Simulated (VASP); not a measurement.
**ZnF$_{2}$ (rutile): computed properties**

The numbers are results of r2SCAN meta-GGA, VASP's PBE PAW potentials (set 64) (plane waves; VASP), not measurements.

| Item | Result |
|---|---|
| space group | P4_2/mnm (136) |
| cell | a = 4.7058 Å, b = 4.7058 Å, c = 3.1340 Å, α = 90.00°, β = 90.00°, γ = 90.00° |
| volume per atom | 11.57 Å³/atom |
| band gap (over mesh and band path) | 4.21 eV |
| smallest direct gap (over mesh and band path) | 4.21 eV |
| band-edge character | direct, Γ to Γ |
| density | 4.95 g/cm³ |

```
CELL_PARAMETERS angstrom
      4.70582     0.00000     0.00000
      0.00000     4.70582     0.00000
      0.00000     0.00000     3.13399
ATOMIC_POSITIONS crystal
  Zn 0.00000 0.00000 0.00000
  Zn 0.50000 0.50000 0.50000
  F  0.30319 0.30319 0.00000
  F  0.80319 0.19681 0.50000
  F  0.19681 0.80319 0.50000
  F  0.69681 0.69681 0.00000
```

Measured: gap 7.50 eV (computed value off by -3.29 eV), as given by Dominik Kurzydłowski et al., Inorganic Chemistry (2020), arXiv:1912.01850 [midpoint of the printed range]; a 4.704 Å (computed value off by +0.0 %), c 3.134 Å (computed value off by +0.0 %), as given by Dominik Kurzydłowski et al., Inorganic Chemistry (2020), arXiv:1912.01850. The calculation is for a static lattice, while the measured a, c hold thermal and zero-point effects, which are part of the difference.

The compound is ZnF2 in the rutile structure. It was relaxed first. Symmetry was kept, so distortions that lower it aren't found.
